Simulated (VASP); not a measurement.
# Mn3IrN (Pm-3m) in VASP: single point with PBEsol

Aim: the single point of Mn3IrN with PBEsol.

Program: VASP 6.6.1. These are calculated values, not measurements. Logs are shortened: lines on timing, memory, paths and dates and some standing lists are left out, and cuts for length are marked.

## (1) The cell of the first run

The structure is cubic, space group Pm-3m (No. 221). Conventional cell: a = 3.713 Å, b = 3.713 Å, c = 3.713 Å, α = 90.00°, β = 90.00°, γ = 90.00°. Mn (site symmetry 4/mmm) has 2 N at 1.86 Å as nearest neighbours. Ir (site symmetry m-3m) is surrounded by 12 Mn at 2.63 Å. N (site symmetry m-3m) has 6 Mn at 1.86 Å as nearest neighbours.

## (2) Single point, PBEsol, collinear spin, typed start (relaxed again under DFT PBEsol, scalar-relativistic, plane waves, PAW)

The input, INCAR:

```
  ALGO = Normal
  EDIFF = 1E-6
  ENCUT = 520
  GGA = PS
  ISIF = 2
  ISMEAR = 0
  ISPIN = 2
  LASPH = True
  LCHARG = False
  LMAXMIX = 4
  LORBIT = 11
  LREAL = False
  LWAVE = False
  MAGMOM = 2.69 2.69 2.69 0.28 0
  NBANDS = 38
  NELM = 150
  PREC = Accurate
  SIGMA = 0.1
```

The input, KPOINTS:

```
k-points
0
Gamma
  10 10 10
```

The input, POSCAR:

```
Mn3IrN
1.0
    3.7127004420      0.0000000000      0.0000000000
    0.0000000000      3.7127004420      0.0000000000
    0.0000000000      0.0000000000      3.7127004420
Mn Ir N
3 1 1
Direct
    0.0000000000      0.5000000000      0.5000000000
    0.5000000000      0.0000000000      0.5000000000
    0.5000000000      0.5000000000      0.0000000000
    0.0000000000      0.0000000000      0.0000000000
    0.5000000000      0.5000000000      0.5000000000
```

Potentials or basis: VASP PAW PBE potentials, release 64 (Mn_pv, Ir, N).

The run is started by

```sh
> cat potpaw_PBE.64/Mn_pv/POTCAR potpaw_PBE.64/Ir/POTCAR potpaw_PBE.64/N/POTCAR > POTCAR
> mpirun -np 1 vasp_std > vasp.out
```

OUTCAR:

```text
EDIFF = 1E-6
   ENCUT = 520
   GGA = PS
   ISIF = 2
   ISMEAR = 0
   ISPIN = 2
   LASPH = True
   LORBIT = 11
   LREAL = False
   NELM = 150
   PREC = Accurate

 ion  position               nearest neighbor table
   1  0.000  0.500  0.500-   5 1.86   5 1.86   4 2.63   2 2.63   3 2.63   4 2.63   2 2.63   4 2.63
                             4 2.63   2 2.63   3 2.63   3 2.63   3 2.63   2 2.63
   2  0.500  0.000  0.500-   5 1.86   5 1.86   4 2.63   1 2.63   3 2.63   4 2.63   1 2.63   3 2.63
                             3 2.63   3 2.63   1 2.63   4 2.63   4 2.63   1 2.63
   3  0.500  0.500  0.000-   5 1.86   5 1.86   4 2.63   1 2.63   1 2.63   2 2.63   2 2.63   2 2.63
                             4 2.63   2 2.63   1 2.63   4 2.63   1 2.63   4 2.63
   4  0.000  0.000  0.000-   1 2.63   2 2.63   3 2.63   1 2.63   2 2.63   1 2.63   3 2.63   1 2.63
                             2 2.63   3 2.63   2 2.63   3 2.63
   5  0.500  0.500  0.500-   1 1.86   2 1.86   3 1.86   3 1.86   2 1.86   1 1.86

  LATTYP: Found a simple cubic cell.
 ALAT       =     3.7127004420

  Lattice vectors:

 A1 = (   3.7127004420,   0.0000000000,   0.0000000000)
 A2 = (   0.0000000000,   3.7127004420,   0.0000000000)
 A3 = (   0.0000000000,   0.0000000000,   3.7127004420)

Analysis of symmetry for initial positions (statically):
=====================================================================
 Subroutine PRICEL returns:
 Original cell was already a primitive cell.

 Routine SETGRP: Setting up the symmetry group for a
 simple cubic supercell.

 Subroutine GETGRP returns: Found 48 space group operations
 (whereof 48 operations were pure point group operations)
 out of a pool of 48 trial point group operations.

The static configuration has the point symmetry O_h .

Analysis of symmetry for dynamics (positions and initial velocities):
=====================================================================
 Subroutine PRICEL returns:
 Original cell was already a primitive cell.

 Routine SETGRP: Setting up the symmetry group for a
 simple cubic supercell.

 Subroutine GETGRP returns: Found 48 space group operations
 (whereof 48 operations were pure point group operations)
 out of a pool of 48 trial point group operations.

The dynamic configuration has the point symmetry O_h .

Analysis of structural, dynamic, and magnetic symmetry:
=====================================================================
 Subroutine PRICEL returns:
 Original cell was already a primitive cell.

 Routine SETGRP: Setting up the symmetry group for a
 simple cubic supercell.

 Subroutine GETGRP returns: Found 48 space group operations
 (whereof 48 operations were pure point group operations)
 out of a pool of 48 trial point group operations.

The overall configuration has the point symmetry O_h .

 Subroutine INISYM returns: Found 48 space group operations
 (whereof 48 operations are pure point group operations),
 and found     1 'primitive' translations

----------------------------------------------------------------------------------------

                                     Primitive cell

  volume of cell :      51.1764

  direct lattice vectors                    reciprocal lattice vectors
     3.712700442  0.000000000  0.000000000     0.269345727  0.000000000  0.000000000
     0.000000000  3.712700442  0.000000000     0.000000000  0.269345727  0.000000000
     0.000000000  0.000000000  3.712700442     0.000000000  0.000000000  0.269345727

  length of vectors
     3.712700442  3.712700442  3.712700442     0.269345727  0.269345727  0.269345727

  position of ions in fractional coordinates (direct lattice)
     0.000000000  0.500000000  0.500000000
     0.500000000  0.000000000  0.500000000
     0.500000000  0.500000000  0.000000000
     0.000000000  0.000000000  0.000000000
     0.500000000  0.500000000  0.500000000

  ion indices of the primitive-cell ions
   primitive index   ion index
                 1           1
                 2           2
                 3           3
                 4           4
                 5           5

----------------------------------------------------------------------------------------

 KPOINTS: k-points

Automatic generation of k-mesh.
 Grid dimensions read from file:
 generate k-points for:   10   10   10

 Generating k-lattice:

  Cartesian coordinates                     Fractional coordinates (reciprocal lattice)
     0.026934573  0.000000000  0.000000000     0.100000000  0.000000000  0.000000000
     0.000000000  0.026934573  0.000000000     0.000000000  0.100000000  0.000000000
     0.000000000  0.000000000  0.026934573     0.000000000  0.000000000  0.100000000

  Length of vectors
     0.026934573  0.026934573  0.026934573

  Shift w.r.t. Gamma in fractional coordinates (k-lattice)
     0.000000000  0.000000000  0.000000000

 Subroutine IBZKPT returns following result:
 ===========================================

 Found     56 irreducible k-points:

 Following reciprocal coordinates:
            Coordinates               Weight
  0.000000  0.000000  0.000000      1.000000
  0.100000  0.000000  0.000000      6.000000
  0.200000  0.000000  0.000000      6.000000
  0.300000  0.000000  0.000000      6.000000
  0.400000  0.000000  0.000000      6.000000
  0.500000  0.000000  0.000000      3.000000
[... 16 lines left out ...]
  0.200000  0.100000  0.100000     24.000000
  0.300000  0.100000  0.100000     24.000000
 [... further k-points ...]
   k-points           NKPTS =     56   k-points in BZ     NKDIM =     56   number of bands    NBANDS=     38
   number of dos      NEDOS =    301   number of ions     NIONS =      5
   total plane-waves  NPLWV =  21952
   dimension x,y,z NGX =    28 NGY =   28 NGZ =   28
   dimension x,y,z NGXF=    56 NGYF=   56 NGZF=   56
   ions per type =               3   1   1
   NGX,Y,Z   is equivalent  to a cutoff of  12.54, 12.54, 12.54 a.u.
   NGXF,Y,Z  is equivalent  to a cutoff of  25.08, 25.08, 25.08 a.u.
 SYSTEM =  unknown system
   PREC   = accura    normal or accurate (medium, high low for compatibility)
   ISTART =      0    job   : 0-new  1-cont  2-samecut
   ICHARG =      2    charge: 1-file 2-atom 10-const
   ISPIN  =      2    spin polarized calculation?
   LNONCOLLINEAR =      F non collinear calculations
   LSORBIT =      F    spin-orbit coupling
   LASPH  =      T    aspherical Exc in radial PAW
   ENCUT  =  520.0 eV  38.22 Ry    6.18 a.u.   6.90  6.90  6.90*2*pi/ulx,y,z
   NELM   =    150;   NELMIN=  2; NELMDL= -5     # of ELM steps
   EDIFF  = 0.1E-05   stopping-criterion for ELM
   LREAL  =      F    real-space projection
   EDIFFG = 0.1E-04   stopping-criterion for IOM
   NSW    =      0    number of steps for IOM
   IBRION =     -1    ionic relax: 0-MD 1-quasi-New 2-CG
   NFREE  =      0    steps in history (QN), initial steepest desc. (CG)
   ISIF   =      2    stress and relaxation
   ISYM   =      2    0-nonsym 1-usesym 2-fastsym
   POTIM  = 0.5000    time-step for ionic-motion
   TEBEG  =    0.0;   TEEND  =   0.0 temperature during run
   PSTRESS=    0.0 pullay stress
   NELECT =      53.0000    total number of electrons
   NUPDOWN=      -1.0000    fix difference up-down
   EMIN   =  10.00;   EMAX   =-10.00  energy-range for DOS
   EFERMI =   0.00;   METHOD = LEGACY
   ISMEAR =     0;   SIGMA  =   0.10  broadening in eV -4-tet -1-fermi 0-gaus
   EFERMI_NEDOS =   21; number of points for ismear=-14 and -15
   IALGO  =     38    algorithm
   IMIX   =      4    mixing-type and parameters
     AMIX     =   0.40;   BMIX     =  1.00
     AMIX_MAG =   1.60;   BMIX_MAG =  1.00
  volume/ion in A,a.u.               =      10.24        69.07
  Fermi-wavevector in a.u.,A,eV,Ry     =   1.656317  3.129986 37.326047  2.743387
  Thomas-Fermi vector in A             =   2.744263
   LORBIT       =     11    0 simple, 1 ext, 2 COOP (PROOUT), +10 PAW based schemes
   GGA     = PS    functional components
   LHFCALC =     F    Hartree Fock is set to
   AEXX    =    0.0000 exact exchange contribution
   IVDW    =     0    specifies the selected vdW correction
   LEPSILON=     F    determine dielectric tensor
   LRPA    =     F    only Hartree local field effects (RPA)
 spin polarized calculation
 Gauss-broadening in eV      SIGMA  =   0.10
  energy-cutoff  :      520.00
  volume of cell :       51.18
 maximum number of plane-waves:      1406
 NGX is ok and might be reduce to    28
   NGX = 13   NGY = 13   NGZ = 13

 number of electron      53.0000050 magnetization      -0.0007086

 number of electron      53.0000050 magnetization       0.0018958

 Free energy of the ion-electron system (eV)
  ---------------------------------------------------
  ext. energy  EPLUGINS =         0.00000000
  ---------------------------------------------------
  free energy    TOTEN  =       -48.82289557 eV

  energy without entropy =      -48.78815141  energy(sigma->0) =      -48.80552349

 E-fermi :  10.6020     XC(G=0): -14.1914

 val. band max:       10.5895266885   @ k =   0.3000   0.0000   0.0000
 cond. band min:      10.6047350196   @ k =   0.5000   0.0000   0.0000
 fundamental gap:      0.0152083311
 Fermi energy:        10.6020197768

 spin component 1

 k-point     1 :       0.0000    0.0000    0.0000
  band No.  band energies     occupation
      1     -38.0731      1.00000
      2     -38.0731      1.00000
      3     -38.0731      1.00000
      4     -37.5119      1.00000
      5     -37.5119      1.00000
      6     -37.5119      1.00000
[... 30 lines left out ...]
     37      15.9610      0.00000
     38      21.7644      0.00000

 k-point     2 :       0.1000    0.0000    0.0000
  band No.  band energies     occupation
      1     -38.0709      1.00000
      2     -38.0709      1.00000
      3     -38.0697      1.00000
      4     -37.5159      1.00000
      5     -37.5137      1.00000
      6     -37.5137      1.00000
[... 30 lines left out ...]
     37      16.2983      0.00000
     38      21.5450      0.00000
[... 859 lines left out ...]
     37      17.0732      0.00000
     38      21.2769      0.00000

 k-point    24 :       0.3000    0.1000    0.1000
  band No.  band energies     occupation
      1     -38.1167      1.00000
      2     -38.0377      1.00000
      3     -37.9989      1.00000
      4     -37.5738      1.00000
      5     -37.5554      1.00000
      6     -37.5293      1.00000
[... 30 lines left out ...]
     37      17.9682      0.00000
     38      20.7758      0.00000

 [... further k-points ...]

 spin component 2

 k-point     1 :       0.0000    0.0000    0.0000
  band No.  band energies     occupation
      1     -38.0727      1.00000
      2     -38.0727      1.00000
      3     -38.0727      1.00000
      4     -37.5111      1.00000
      5     -37.5111      1.00000
      6     -37.5111      1.00000
[... 30 lines left out ...]
     37      15.9610      0.00000
     38      21.7648      0.00000

 k-point     2 :       0.1000    0.0000    0.0000
  band No.  band energies     occupation
      1     -38.0705      1.00000
      2     -38.0705      1.00000
      3     -38.0693      1.00000
      4     -37.5152      1.00000
      5     -37.5130      1.00000
      6     -37.5130      1.00000
[... 30 lines left out ...]
     37      16.2983      0.00000
     38      21.5453      0.00000
[... 859 lines left out ...]
     37      17.0733      0.00000
     38      21.2772      0.00000

 k-point    24 :       0.3000    0.1000    0.1000
  band No.  band energies     occupation
      1     -38.1163      1.00000
      2     -38.0372      1.00000
      3     -37.9985      1.00000
      4     -37.5731      1.00000
      5     -37.5547      1.00000
      6     -37.5286      1.00000
[... 30 lines left out ...]
     37      17.9683      0.00000
     38      20.7760      0.00000

 [... further k-points ...]

------------------------ aborting loop because EDIFF is reached ----------------------------------------

  FORCE on cell =-STRESS in cart. coord.  units (eV):
  Direction    XX          YY          ZZ          XY          YZ          ZX
  --------------------------------------------------------------------------------------
  -------------------------------------------------------------------------------------
  Total        0.2260731      0.2260731      0.2260731      0.0000000     -0.0000000     -0.0000000
  in kB        7.0776596      7.0776596      7.0776596      0.0000000     -0.0000000     -0.0000000
  external PRESSURE =       7.0776596 kB  Pullay stress =       0.0000000 kB

 VOLUME and BASIS-vectors are now :
 -----------------------------------------------------------------------------
  energy-cutoff  :      520.00
  volume of cell :       51.18
      direct lattice vectors                 reciprocal lattice vectors
     3.712700442  0.000000000  0.000000000     0.269345727  0.000000000  0.000000000
     0.000000000  3.712700442  0.000000000     0.000000000  0.269345727  0.000000000
     0.000000000  0.000000000  3.712700442     0.000000000  0.000000000  0.269345727

 POSITION                                       TOTAL-FORCE (eV/Angst)
 -----------------------------------------------------------------------------------
      0.00000      1.85635      1.85635         0.000000      0.000000      0.000000
      1.85635      0.00000      1.85635         0.000000      0.000000      0.000000
      1.85635      1.85635      0.00000         0.000000      0.000000      0.000000
      0.00000      0.00000      0.00000         0.000000      0.000000      0.000000
      1.85635      1.85635      1.85635         0.000000      0.000000      0.000000
 -----------------------------------------------------------------------------------
    total drift:                                0.000000      0.000000      0.000000

  FREE ENERGIE OF THE ION-ELECTRON SYSTEM (eV)
  ---------------------------------------------------
  free  energy   TOTEN  =       -48.8228955669 eV

  energy  without entropy=      -48.7881514075  energy(sigma->0) =      -48.80552349

 total charge

# of ion       s       p       d       tot
------------------------------------------
    1        0.363   6.440   5.254  12.057
    2        0.363   6.440   5.254  12.057
    3        0.363   6.440   5.254  12.057
    4        0.731   0.679   7.005   8.415
    5        1.260   2.586   0.000   3.847
--------------------------------------------------
tot          3.080  22.587  22.766  48.433

 magnetization (x)

# of ion       s       p       d       tot
------------------------------------------
    1        0.000   0.000   0.001   0.001
    2        0.000   0.000   0.001   0.001
    3        0.000   0.000   0.001   0.001
    4       -0.000  -0.000   0.000   0.000
    5       -0.000  -0.000   0.000  -0.000
--------------------------------------------------
tot         -0.000  -0.000   0.002   0.002
```

It took 2.9 min on 1 thread of Intel Xeon Platinum 8488C (Sapphire Rapids), shared host; peak memory 0.29 GiB.

Results:

```yaml
Free_energy: -48.8229 eV
Pressure: 0.7 GPa
Band_gap_on_the_k_mesh: none (metal or under the smearing width)
Net_moment: 0.00 μB per cell
Valence_electrons_inside_the_program's_atomic_spheres: Mn 12.06; Ir 8.41; N 3.85
```

Caveat: the starting moments collapsed, and a magnetic state may lie lower; the PAW data sets were made with another functional, which shifts forces and pressure a little.
